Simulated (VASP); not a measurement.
Input of a VASP 6.6.1 run:

Contents of POSCAR:

```
FeB2
1.0
    3.0450000000      0.0000000000      0.0000000000
   -1.5225000000      2.6370473500      0.0000000000
    0.0000000000      0.0000000000      6.0700000000
Fe B
2 4
Direct
    0.0000000000      0.0000000000      0.0000000000
    0.0000000000      0.0000000000      0.5000000000
    0.3333333300      0.6666666700      0.2500000000
    0.6666666700      0.3333333300      0.2500000000
    0.3333333300      0.6666666700      0.7500000000
    0.6666666700      0.3333333300      0.7500000000
```

File INCAR.step1:

```
SYSTEM = FeB2
  ALGO = Normal
  EDIFF = 1E-4
  ENCUT = 520
  GGA = PE
  ISMEAR = -1
  ISPIN = 2
  LASPH = .True.
  LCHARG = .False.
  LMAXMIX = 4
  LREAL = .False.
  LWAVE = .True.
  MAGMOM = 4 -4 0 0 0 0
  NBANDS = 27
  NELM = 150
  PREC = Accurate
  SIGMA = 0.05
```

INCAR.step2

```
SYSTEM = FeB2
  ALGO = Normal
  EDIFF = 1E-6
  ENCUT = 520
  ISIF = 2
  ISMEAR = -1
  ISPIN = 2
  ISTART = 1
  LASPH = .True.
  LCHARG = .True.
  LELF = .True.
  LMAXMIX = 4
  LMIXTAU = .True.
  LORBIT = 11
  LREAL = .False.
  LVHAR = .True.
  LWAVE = .False.
  MAGMOM = 4 -4 0 0 0 0
  METAGGA = R2SCAN
  NBANDS = 27
  NELM = 150
  PREC = Accurate
  SIGMA = 0.05
```

The input KPOINTS:

```
k-points
0
Gamma
  10 10 5
  0 0 0
```

Potentials or basis: VASP PAW PBE potentials, release 64 (Fe, B).

The run is started by

```bash
$ cat potpaw_PBE.64/Fe/POTCAR potpaw_PBE.64/B/POTCAR > POTCAR
$ cp INCAR.step1 INCAR
$ mpirun -np 1 vasp_std > vasp.out
$ cp INCAR.step2 INCAR
$ mpirun -np 1 vasp_std > vasp.out
```

Q: What does it give for the band gap on the k mesh?

A: Zero (filled and empty bands overlap).

Q: Estimate the net moment.

A: 0.00 μB per cell.

Q: Predict the site moments.

A: Fe +2.36, -2.36; B +0.00 μB.

Q: Predict the pressure.

A: -12.2 GPa.

Stress tensor (GPa, compression positive):
```
-17.77   0.00   0.00
  0.00 -17.77   0.00
  0.00   0.00  -1.07
```

Caveat: the stress differs along the axes, from -18 to -1 GPa; the antiferromagnetic order is the one typed at the start, and another may lie lower; the PAW data sets were made with another functional, which shifts forces and pressure a little.

The r2SCAN single point behind this (6 atoms in its input) took 10 min of wall time on one MPI rank of Intel Xeon 8259CL. The host was shared with other jobs.
